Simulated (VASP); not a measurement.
# Li3In (Fm-3m) in VASP: single point with PBEsol

Aim: the single point of Li3In with PBEsol.

Everything below comes from runs of VASP 6.6.1. Logs are shortened: lines on timing, memory, paths and dates and some standing lists are left out, and cuts for length are marked.

## (1) The cell of the first run

It takes space group Fm-3m (No. 225, cubic). Conventional cell: a = 6.587 Å, b = 6.587 Å, c = 6.587 Å, α = 90.00°, β = 90.00°, γ = 90.00°. Within 3.8 Å of Li (site symmetry -43m) lie 10 Li at 2.85 to 3.29 Å and 4 In at 2.85 Å. Within 3.8 Å of Li (site symmetry m-3m) lie 8 Li at 2.85 Å and 6 In at 3.29 Å. In (site symmetry m-3m) has 14 Li at 2.85 to 3.29 Å within 3.8 Å.

## (2) Single point, PBEsol

The input, INCAR:

```
SYSTEM = Li3In
PREC = Accurate
ENCUT = 750
EDIFF = 1E-6
ISMEAR = 1
SIGMA = 0.1
LREAL = .False.
LASPH = .True.
NELM = 120
ALGO = Normal
ISIF = 2
LWAVE = .False.
LCHARG = .False.
GGA = PS
NBANDS = 19
GGA_COMPAT = .False.
```

The input, KPOINTS:

```
regular mesh
0
Gamma
  6 6 6
  0 0 0
```

The input, POSCAR:

```
Li3In
1.0
    0.0000000000      3.2934700000      3.2934700000
    3.2934700000      0.0000000000      3.2934700000
    3.2934700000      3.2934700000      0.0000000000
Li In
3 1
Direct
    0.2500000000      0.2500000000      0.2500000000
    0.7500000000      0.7500000000      0.7500000000
    0.5000000000      0.5000000000      0.5000000000
    0.0000000000      0.0000000000      0.0000000000
```

Potentials or basis: VASP PAW PBE potentials, release 64 (Li_sv, In_d).

Started as:

```console
$ cat potpaw_PBE.64/Li_sv/POTCAR potpaw_PBE.64/In_d/POTCAR > POTCAR
$ mpirun -np 1 vasp_std > vasp.out
```

OUTCAR:

```text
SYSTEM = Li3In
   PREC = Accurate
   ENCUT = 750
   EDIFF = 1E-6
   ISMEAR = 1
   LREAL = .False.
   LASPH = .True.
   NELM = 120
   ISIF = 2
   GGA = PS

 ion  position               nearest neighbor table
   1  0.250  0.250  0.250-   4 2.85   4 2.85   4 2.85   4 2.85
   2  0.750  0.750  0.750-   4 2.85   4 2.85   4 2.85   4 2.85
   3  0.500  0.500  0.500-   4 3.29   4 3.29   4 3.29   4 3.29   4 3.29   4 3.29
   4  0.000  0.000  0.000-   1 2.85   2 2.85   2 2.85   2 2.85   2 2.85   1 2.85   1 2.85   1 2.85
                             3 3.29   3 3.29   3 3.29   3 3.29   3 3.29   3 3.29

  LATTYP: Found a face centered cubic cell.
 ALAT       =     6.5869400000

  Lattice vectors:

 A1 = (   0.0000000000,   3.2934700000,   3.2934700000)
 A2 = (   3.2934700000,   0.0000000000,   3.2934700000)
 A3 = (   3.2934700000,   3.2934700000,   0.0000000000)

Analysis of symmetry for initial positions (statically):
=====================================================================
 Subroutine PRICEL returns:
 Original cell was already a primitive cell.

 Routine SETGRP: Setting up the symmetry group for a
 face centered cubic supercell.

 Subroutine GETGRP returns: Found 48 space group operations
 (whereof 48 operations were pure point group operations)
 out of a pool of 48 trial point group operations.

The static configuration has the point symmetry O_h .

Analysis of symmetry for dynamics (positions and initial velocities):
=====================================================================
 Subroutine PRICEL returns:
 Original cell was already a primitive cell.

 Routine SETGRP: Setting up the symmetry group for a
 face centered cubic supercell.

 Subroutine GETGRP returns: Found 48 space group operations
 (whereof 48 operations were pure point group operations)
 out of a pool of 48 trial point group operations.

The dynamic configuration has the point symmetry O_h .

 Subroutine INISYM returns: Found 48 space group operations
 (whereof 48 operations are pure point group operations),
 and found     1 'primitive' translations

----------------------------------------------------------------------------------------

                                     Primitive cell

  volume of cell :      71.4482

  direct lattice vectors                    reciprocal lattice vectors
     0.000000000  3.293470000  3.293470000    -0.151815562  0.151815562  0.151815562
     3.293470000  0.000000000  3.293470000     0.151815562 -0.151815562  0.151815562
     3.293470000  3.293470000  0.000000000     0.151815562  0.151815562 -0.151815562

  length of vectors
     4.657669941  4.657669941  4.657669941     0.262952267  0.262952267  0.262952267

  position of ions in fractional coordinates (direct lattice)
     0.250000000  0.250000000  0.250000000
     0.750000000  0.750000000  0.750000000
     0.500000000  0.500000000  0.500000000
     0.000000000  0.000000000  0.000000000

  ion indices of the primitive-cell ions
   primitive index   ion index
                 1           1
                 2           2
                 3           3
                 4           4

----------------------------------------------------------------------------------------

 KPOINTS: regular mesh

Automatic generation of k-mesh.
 Grid dimensions read from file:
 generate k-points for:    6    6    6

 Generating k-lattice:

  Cartesian coordinates                     Fractional coordinates (reciprocal lattice)
    -0.025302594  0.025302594  0.025302594     0.166666667  0.000000000  0.000000000
     0.025302594 -0.025302594  0.025302594     0.000000000  0.166666667  0.000000000
     0.025302594  0.025302594 -0.025302594     0.000000000  0.000000000  0.166666667

  Length of vectors
     0.043825378  0.043825378  0.043825378

  Shift w.r.t. Gamma in fractional coordinates (k-lattice)
     0.000000000  0.000000000  0.000000000

 Subroutine IBZKPT returns following result:
 ===========================================

 Found     16 irreducible k-points:

 Following reciprocal coordinates:
            Coordinates               Weight
  0.000000  0.000000  0.000000      1.000000
  0.166667  0.000000  0.000000      8.000000
  0.333333  0.000000  0.000000      8.000000
  0.500000  0.000000  0.000000      4.000000
  0.166667  0.166667  0.000000      6.000000
  0.333333  0.166667  0.000000     24.000000
[... 8 lines left out ...]
 -0.333333  0.333333  0.166667     24.000000
 -0.333333  0.500000  0.166667     12.000000
   k-points           NKPTS =     16   k-points in BZ     NKDIM =     16   number of bands    NBANDS=     19
   number of dos      NEDOS =    301   number of ions     NIONS =      4
   total plane-waves  NPLWV =  74088
   dimension x,y,z NGX =    42 NGY =   42 NGZ =   42
   dimension x,y,z NGXF=    84 NGYF=   84 NGZF=   84
   ions per type =               3   1
   NGX,Y,Z   is equivalent  to a cutoff of  14.99, 14.99, 14.99 a.u.
   NGXF,Y,Z  is equivalent  to a cutoff of  29.98, 29.98, 29.98 a.u.
 SYSTEM =  Li3In
   PREC   = accura    normal or accurate (medium, high low for compatibility)
   ISTART =      0    job   : 0-new  1-cont  2-samecut
   ICHARG =      2    charge: 1-file 2-atom 10-const
   ISPIN  =      1    spin polarized calculation?
   LNONCOLLINEAR =      F non collinear calculations
   LSORBIT =      F    spin-orbit coupling
   LASPH  =      T    aspherical Exc in radial PAW
   ENCUT  =  750.0 eV  55.12 Ry    7.42 a.u.  10.40 10.40 10.40*2*pi/ulx,y,z
   NELM   =    120;   NELMIN=  2; NELMDL= -5     # of ELM steps
   EDIFF  = 0.1E-05   stopping-criterion for ELM
   LREAL  =      F    real-space projection
   EDIFFG = 0.1E-04   stopping-criterion for IOM
   NSW    =      0    number of steps for IOM
   IBRION =     -1    ionic relax: 0-MD 1-quasi-New 2-CG
   NFREE  =      0    steps in history (QN), initial steepest desc. (CG)
   ISIF   =      2    stress and relaxation
   ISYM   =      2    0-nonsym 1-usesym 2-fastsym
   POTIM  = 0.5000    time-step for ionic-motion
   TEBEG  =    0.0;   TEEND  =   0.0 temperature during run
   PSTRESS=    0.0 pullay stress
   NELECT =      22.0000    total number of electrons
   NUPDOWN=      -1.0000    fix difference up-down
   EMIN   =  10.00;   EMAX   =-10.00  energy-range for DOS
   EFERMI =   0.00;   METHOD = LEGACY
   ISMEAR =     1;   SIGMA  =   0.10  broadening in eV -4-tet -1-fermi 0-gaus
   EFERMI_NEDOS =   21; number of points for ismear=-14 and -15
   IALGO  =     38    algorithm
   IMIX   =      4    mixing-type and parameters
     AMIX     =   0.40;   BMIX     =  1.00
     AMIX_MAG =   1.60;   BMIX_MAG =  1.00
  volume/ion in A,a.u.               =      17.86       120.54
  Fermi-wavevector in a.u.,A,eV,Ry     =   1.105483  2.089060 16.627576  1.222092
  Thomas-Fermi vector in A             =   2.241971
   LORBIT       =      0    0 simple, 1 ext, 2 COOP (PROOUT), +10 PAW based schemes
   GGA     = PS    functional components
   LHFCALC =     F    Hartree Fock is set to
   AEXX    =    0.0000 exact exchange contribution
   IVDW    =     0    specifies the selected vdW correction
   LEPSILON=     F    determine dielectric tensor
   LRPA    =     F    only Hartree local field effects (RPA)
 non-spin polarized calculation
 Methfessel and Paxton  Order N= 1 SIGMA  =   0.10
  energy-cutoff  :      750.00
  volume of cell :       71.45
 maximum number of plane-waves:      3383
 NGX is ok and might be reduce to    42
   NGX = 21   NGY = 21   NGZ = 21

 number of electron      21.9999992 magnetization

 Free energy of the ion-electron system (eV)
  ---------------------------------------------------
  ext. energy  EPLUGINS =         0.00000000
  ---------------------------------------------------
  free energy    TOTEN  =        -9.89648747 eV

  energy without entropy =       -9.88978726  energy(sigma->0) =       -9.89425407

 E-fermi :   3.4025     XC(G=0):  -8.7202

 val. band max:        3.3781283375   @ k =   0.5000   0.3333   0.1667
 cond. band min:       3.4218911212   @ k =  -0.1667   0.1667   0.0000
 fundamental gap:      0.0437627837
 Fermi energy:         3.4025231710

 k-point     1 :       0.0000    0.0000    0.0000
  band No.  band energies     occupation
      1     -42.2051      2.00000
      2     -41.8705      2.00000
      3     -41.8625      2.00000
      4     -10.6897      2.00000
      5     -10.6897      2.00000
      6     -10.6897      2.00000
[... 11 lines left out ...]
     18       8.8073      0.00000
     19       8.8073      0.00000

 k-point     2 :       0.1667    0.0000    0.0000
  band No.  band energies     occupation
      1     -42.2048      2.00000
      2     -41.8700      2.00000
      3     -41.8631      2.00000
      4     -10.6868      2.00000
      5     -10.6863      2.00000
      6     -10.6863      2.00000
[... 11 lines left out ...]
     18       9.0931      0.00000
     19       9.9964      0.00000

 k-point     3 :       0.3333    0.0000    0.0000
  band No.  band energies     occupation
      1     -42.2044      2.00000
      2     -41.8688      2.00000
      3     -41.8648      2.00000
      4     -10.6813      2.00000
      5     -10.6813      2.00000
      6     -10.6810      2.00000
[... 11 lines left out ...]
     18       9.9963      0.00000
     19      12.4145      0.00000

 k-point     4 :       0.5000    0.0000    0.0000
  band No.  band energies     occupation
      1     -42.2041      2.00000
      2     -41.8670      2.00000
      3     -41.8667      2.00000
      4     -10.6799      2.00000
      5     -10.6799      2.00000
      6     -10.6781      2.00000
[... 231 lines left out ...]
     18      11.9800      0.00000
     19      12.5309      0.00000

 k-point    15 :      -0.3333    0.3333    0.1667
  band No.  band energies     occupation
      1     -42.2039      2.00000
      2     -41.8670      2.00000
      3     -41.8669      2.00000
      4     -10.6773      2.00000
      5     -10.6766      2.00000
      6     -10.6654      2.00000
[... 11 lines left out ...]
     18      11.6608      0.00000
     19      13.4679      0.00000

 k-point    16 :      -0.3333    0.5000    0.1667
  band No.  band energies     occupation
      1     -42.2038      2.00000
      2     -41.8677      2.00000
      3     -41.8663      2.00000
      4     -10.6831      2.00000
      5     -10.6688      2.00000
      6     -10.6615      2.00000
[... 11 lines left out ...]
     18      12.8822      0.00000
     19      13.5565      0.00000

------------------------ aborting loop because EDIFF is reached ----------------------------------------

  FORCE on cell =-STRESS in cart. coord.  units (eV):
  Direction    XX          YY          ZZ          XY          YZ          ZX
  --------------------------------------------------------------------------------------
  -------------------------------------------------------------------------------------
  Total       -0.0966190     -0.0966190     -0.0966190     -0.0000000     -0.0000000      0.0000000
  in kB       -2.1666162     -2.1666162     -2.1666162     -0.0000000     -0.0000000      0.0000000
  external PRESSURE =      -2.1666162 kB  Pullay stress =       0.0000000 kB

 VOLUME and BASIS-vectors are now :
 -----------------------------------------------------------------------------
  energy-cutoff  :      750.00
  volume of cell :       71.45
      direct lattice vectors                 reciprocal lattice vectors
     0.000000000  3.293470000  3.293470000    -0.151815562  0.151815562  0.151815562
     3.293470000  0.000000000  3.293470000     0.151815562 -0.151815562  0.151815562
     3.293470000  3.293470000  0.000000000     0.151815562  0.151815562 -0.151815562

 POSITION                                       TOTAL-FORCE (eV/Angst)
 -----------------------------------------------------------------------------------
      1.64674      1.64674      1.64674         0.000000      0.000000      0.000000
      4.94021      4.94021      4.94021        -0.000000      0.000000     -0.000000
      3.29347      3.29347      3.29347        -0.000000     -0.000000     -0.000000
      0.00000      0.00000      0.00000        -0.000000     -0.000000     -0.000000
 -----------------------------------------------------------------------------------
    total drift:                               -0.000000      0.000000      0.000000

  FREE ENERGIE OF THE ION-ELECTRON SYSTEM (eV)
  ---------------------------------------------------
  free  energy   TOTEN  =        -9.8964874720 eV

  energy  without entropy=       -9.8897872631  energy(sigma->0) =       -9.89425407
```

Wall time 34 s (1 thread of AMD EPYC 7R43 (Zen 3), shared host); peak memory 0.22 GiB.

Results:

| Property | Result |
| --- | --- |
| Free energy | -9.8965 eV |
| Pressure | -0.2 GPa |
| Band gap on the k mesh | zero (bands 11 and 12 overlap by 3.47 eV) |

Caveat: the PAW data sets were made with another functional, which shifts forces and pressure a little; spin-orbit coupling is left out, which moves the levels of the heavy elements.
